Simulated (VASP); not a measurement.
# B17SeN17 (a cell with a defect) in VASP: a series of runs, part 3 of 3

VASP 6.6.1. Earlier steps stand in the parts before.

### 5 Single point, PBE

Contents of INCAR:

```
SYSTEM = B17SeN17
PREC     = Accurate       ! precision mode
ENCUT    = 520            ! plane-wave cutoff, eV
EDIFF    = 1E-6           ! SCF threshold, eV
ISMEAR   = -1             ! smearing method
SIGMA    = 0.01           ! smearing width, eV
LREAL    = Auto         
LASPH    = .True.         ! aspherical terms in the spheres
NELM     = 60             ! most SCF steps
ALGO     = Normal         ! electronic algorithm
ISIF     = 2              ! what is computed and relaxed
LWAVE    = .False.        ! write WAVECAR
LCHARG   = .False.        ! write CHGCAR
GGA      = PE             ! functional
NBANDS   = 94             ! bands
```

Contents of KPOINTS:

```
Automatic mesh
0
Gamma
  1 1 1
  0.25 0.25 0.25
```

Contents of POSCAR:

```
B17SeN17
1.0
    7.4650312844      0.0000000000      0.0000000000
   -3.7325156422      6.4649067324      0.0000000000
    0.0000000000      0.0000000000      6.4954828762
B N Se
17 17 1
Direct
    0.1045077948      0.2187564949      0.2523671973
    0.2108752288      0.1128273705      0.7537610259
    0.1043431560      0.5518520661      0.2490582672
    0.2213138435      0.4445137287      0.7278457190
    0.1042701502      0.8852049834      0.2543131040
    0.2305249856      0.7842396325      0.7449057363
    0.4379859055      0.2194766659      0.2685055183
    0.5792933114      0.1147466354      0.7443741973
    0.4380291975      0.5521875743      0.2653952541
    0.4376673053      0.8852292229      0.2540473328
    0.5567345075      0.7669381482      0.7463380618
    0.7711148986      0.2187565274      0.2528426546
    0.8879735973      0.1008163594      0.7152115704
    0.7709000034      0.5521213842      0.2653172016
    0.9003585393      0.4464618773      0.7221186262
    0.7710635854      0.8852129981      0.2525358668
    0.8892607151      0.7677041981      0.7441114628
    0.1064579466      0.2195680229      0.7177016519
    0.2151637341      0.1078692624      0.2593728541
    0.1206534701      0.5623870233      0.7257257576
    0.2153896382      0.4412324030      0.2516552130
    0.1169279069      0.8925521635      0.7478233184
    0.2150886115      0.7745228309      0.2510918302
    0.5482678368      0.1079878828      0.2602328862
    0.4362037564      0.5443683425      0.7468942521
    0.5486883678      0.4420560327      0.2817450522
    0.4539184178      0.8923164365      0.7502537771
    0.5485868775      0.7748023892      0.2553645461
    0.7902272829      0.2204871488      0.7058592481
    0.8818702101      0.1079582138      0.2456367143
    0.7885497228      0.5478845555      0.7434656219
    0.8815002008      0.4411247199      0.2512722977
    0.7787195159      0.8794266920      0.7380496047
    0.8817825690      0.7745687833      0.2552113906
    0.4995249590      0.3205255665      0.8336245852
```

On the command line:

```sh
$ cat potpaw_PBE.64/B/POTCAR potpaw_PBE.64/N/POTCAR potpaw_PBE.64/Se/POTCAR > POTCAR
$ mpirun -np 1 vasp_std > vasp.out
```

It took 6.2 min on 1 thread of Intel Xeon Platinum 8259CL at 2.50GHz (Skylake/Cascade Lake), shared host; peak memory 0.44 GiB.

Results (log left out):

```yaml
Free_energy: -295.9661 eV
Pressure: 10.5 GPa
Largest_force: 0.335 eV/Å
Band_gap_on_the_k_mesh: 2.46 eV
```

Forces in eV/Å, atoms in the order of the input:
```
B   -0.184  0.115 -0.002
B    0.109  0.194 -0.070
B   -0.182  0.109  0.002
B    0.319 -0.058  0.007
B   -0.169  0.106 -0.019
B    0.326 -0.063  0.010
B   -0.173  0.099  0.005
B    0.016 -0.217  0.053
B   -0.182  0.122 -0.020
B   -0.179  0.131  0.021
B   -0.009 -0.196 -0.023
B   -0.190  0.095  0.007
B    0.259 -0.038  0.039
B   -0.193  0.077  0.014
B    0.280 -0.167 -0.035
B   -0.188  0.120 -0.008
B   -0.097  0.081  0.008
N   -0.223 -0.018 -0.049
N    0.194 -0.096  0.002
N   -0.314  0.115  0.015
N    0.172 -0.122  0.011
N   -0.046 -0.022  0.111
N    0.176 -0.111 -0.014
N    0.185 -0.124 -0.005
N   -0.186  0.233  0.036
N    0.220 -0.104  0.019
N   -0.156  0.130 -0.051
N    0.186 -0.128  0.013
N   -0.126  0.190  0.040
N    0.175 -0.114 -0.004
N   -0.024 -0.138 -0.044
N    0.167 -0.089  0.000
N   -0.105  0.059  0.016
N    0.183 -0.089  0.007
Se  -0.039 -0.082 -0.094
```

Stress tensor (GPa, compression positive):
```
21.36 -0.22 -0.11
-0.22  4.71  0.18
-0.11  0.18  5.51
```

Levels at points of the mesh, in eV from the valence-band top:
```csv
k point,band 67,band 68,band 69,band 70,band 71,band 72,band 73,band 74,band 75,band 76
"(0.25, 0.25, 0.25)",-1.07,-0.91,-0.75,-0.25,-0.03,2.50,3.93,4.12,4.34,4.74
```

### 6 Single point, PBE

Contents of INCAR:

```
PREC     = Accurate       # precision mode
ENCUT    = 520            # plane-wave cutoff, eV
EDIFF    = 1E-6           # SCF threshold, eV
ISMEAR   = -1             # smearing method
SIGMA    = 0.01           # smearing width, eV
LREAL    = Auto         
LASPH    = T              # aspherical terms in the spheres
NELM     = 120            # most SCF steps
ALGO     = Normal         # electronic algorithm
ISIF     = 2              # what is computed and relaxed
LWAVE    = F              # write WAVECAR
LCHARG   = F              # write CHGCAR
GGA      = PE             # functional
NELECT   = 144.0        
NBANDS   = 94             # bands
GGA_COMPAT= F            
ISYM     = -1
```

Contents of KPOINTS:

```
explicit points
1
Reciprocal
  0.25000000   0.25000000   0.25000000 1
```

Contents of POSCAR:

```
B17SeN17
1.0
    7.4650312800      0.0000000000      0.0000000000
   -3.7325156400      6.4649067300      0.0000000000
    0.0000000000      0.0000000000      6.4954828800
B N Se
17 17 1
Direct
    0.1578093077      0.3060122657      0.2379057290
    0.1566699319      0.0167569308      0.7221230646
    0.1570372712      0.6386711827      0.2499948864
    0.1782147220      0.3613926020      0.7796433623
    0.1579807307      0.9735536475      0.2320379375
    0.1766125567      0.6905894923      0.7428971192
    0.4911322409      0.3077556025      0.2164119832
    0.5229170091      0.0170184608      0.7201988349
    0.4898950702      0.6382553032      0.2453143924
    0.4904359481      0.9734404688      0.2318973947
    0.5010394279      0.6774573402      0.7913030742
    0.8231447960      0.3061930534      0.2368778944
    0.8389662329      0.0149962649      0.7764599066
    0.8232548174      0.6385438639      0.2426416450
    0.8461878138      0.3608986005      0.7773731333
    0.8235067913      0.9723022117      0.2420349864
    0.8394573072      0.6775260852      0.7915724328
    0.0583335555      0.1316723392      0.7699967565
    0.2669563149      0.1953552887      0.2145144417
    0.0667270154      0.4684154322      0.7442852206
    0.2672287938      0.5275505907      0.2583329324
    0.0625166896      0.7991366308      0.7461939889
    0.2674536150      0.8605578580      0.2306503720
    0.6019163136      0.1956006059      0.2157731822
    0.3854660528      0.4671646543      0.8313232333
    0.6016218252      0.5292691915      0.2440501988
    0.3994187174      0.7985378660      0.7468475240
    0.6007056786      0.8619430794      0.2452668986
    0.7368272210      0.1311590689      0.7654866656
    0.9342259385      0.1949222267      0.2423547808
    0.7466371362      0.4678738299      0.8277838844
    0.9346872428      0.5281268483      0.2530496847
    0.7282861459      0.7934444180      0.7867747352
    0.9349991161      0.8621421212      0.2438389430
    0.4286461639      0.1947384371      0.6320096222
```

Potentials or basis: VASP PAW PBE potentials, release 64 (B, N, Se).

On the command line:

```sh
$ cat potpaw_PBE.64/B/POTCAR potpaw_PBE.64/N/POTCAR potpaw_PBE.64/Se/POTCAR > POTCAR
$ mpirun -np 1 vasp_std > vasp.out
```

Run time: 49 s. Hardware: 1 thread of Intel Xeon Platinum 8488C (Sapphire Rapids), shared host; peak memory 0.37 GiB.

Results (log left out):

```yaml
Free_energy: -285.2991 eV
Largest_force: 0.088 eV/Å
```

Forces on the atoms (eV/Å):
```
B    0.004 -0.001  0.006
B   -0.006 -0.029  0.013
B   -0.002  0.003  0.003
B   -0.001 -0.039 -0.004
B    0.001 -0.001 -0.004
B   -0.003 -0.002 -0.005
B   -0.004  0.006 -0.005
B    0.011 -0.029  0.012
B    0.000  0.001  0.008
B   -0.002  0.001 -0.006
B    0.018  0.007  0.007
B   -0.002  0.002  0.002
B   -0.004  0.001  0.007
B   -0.001  0.003  0.008
B    0.002 -0.033  0.002
B    0.000  0.001 -0.001
B   -0.015  0.008  0.006
N    0.002  0.019 -0.003
N   -0.002  0.003 -0.005
N    0.002  0.001  0.007
N   -0.001  0.000 -0.005
N    0.000 -0.002  0.001
N    0.001 -0.004 -0.001
N    0.001  0.000 -0.005
N    0.011 -0.006  0.003
N    0.000 -0.003 -0.005
N    0.000 -0.001  0.000
N    0.001 -0.001  0.000
N    0.002  0.016  0.001
N    0.001  0.000 -0.003
N   -0.007 -0.006 -0.003
N    0.000 -0.002 -0.005
N   -0.002  0.003  0.003
N   -0.001  0.000 -0.002
Se  -0.001  0.084 -0.027
```

Levels at points of the mesh, in eV from the Fermi level:
| k point | band 68 | band 69 | band 70 | band 71 | band 72 | band 73 | band 74 | band 75 | band 76 | band 77 |
| --- | --- | --- | --- | --- | --- | --- | --- | --- | --- | --- |
| (0.25, 0.25, 0.25) | -2.81 | -2.31 | -1.99 | -0.73 | -0.28 | 1.46 | 1.69 | 1.89 | 2.23 | 2.79 |

Caveat: the cell carries a net charge on a neutralising background, which shifts energy and pressure; the cell is charged against a uniform background, so pressure and absolute levels hang on convention.
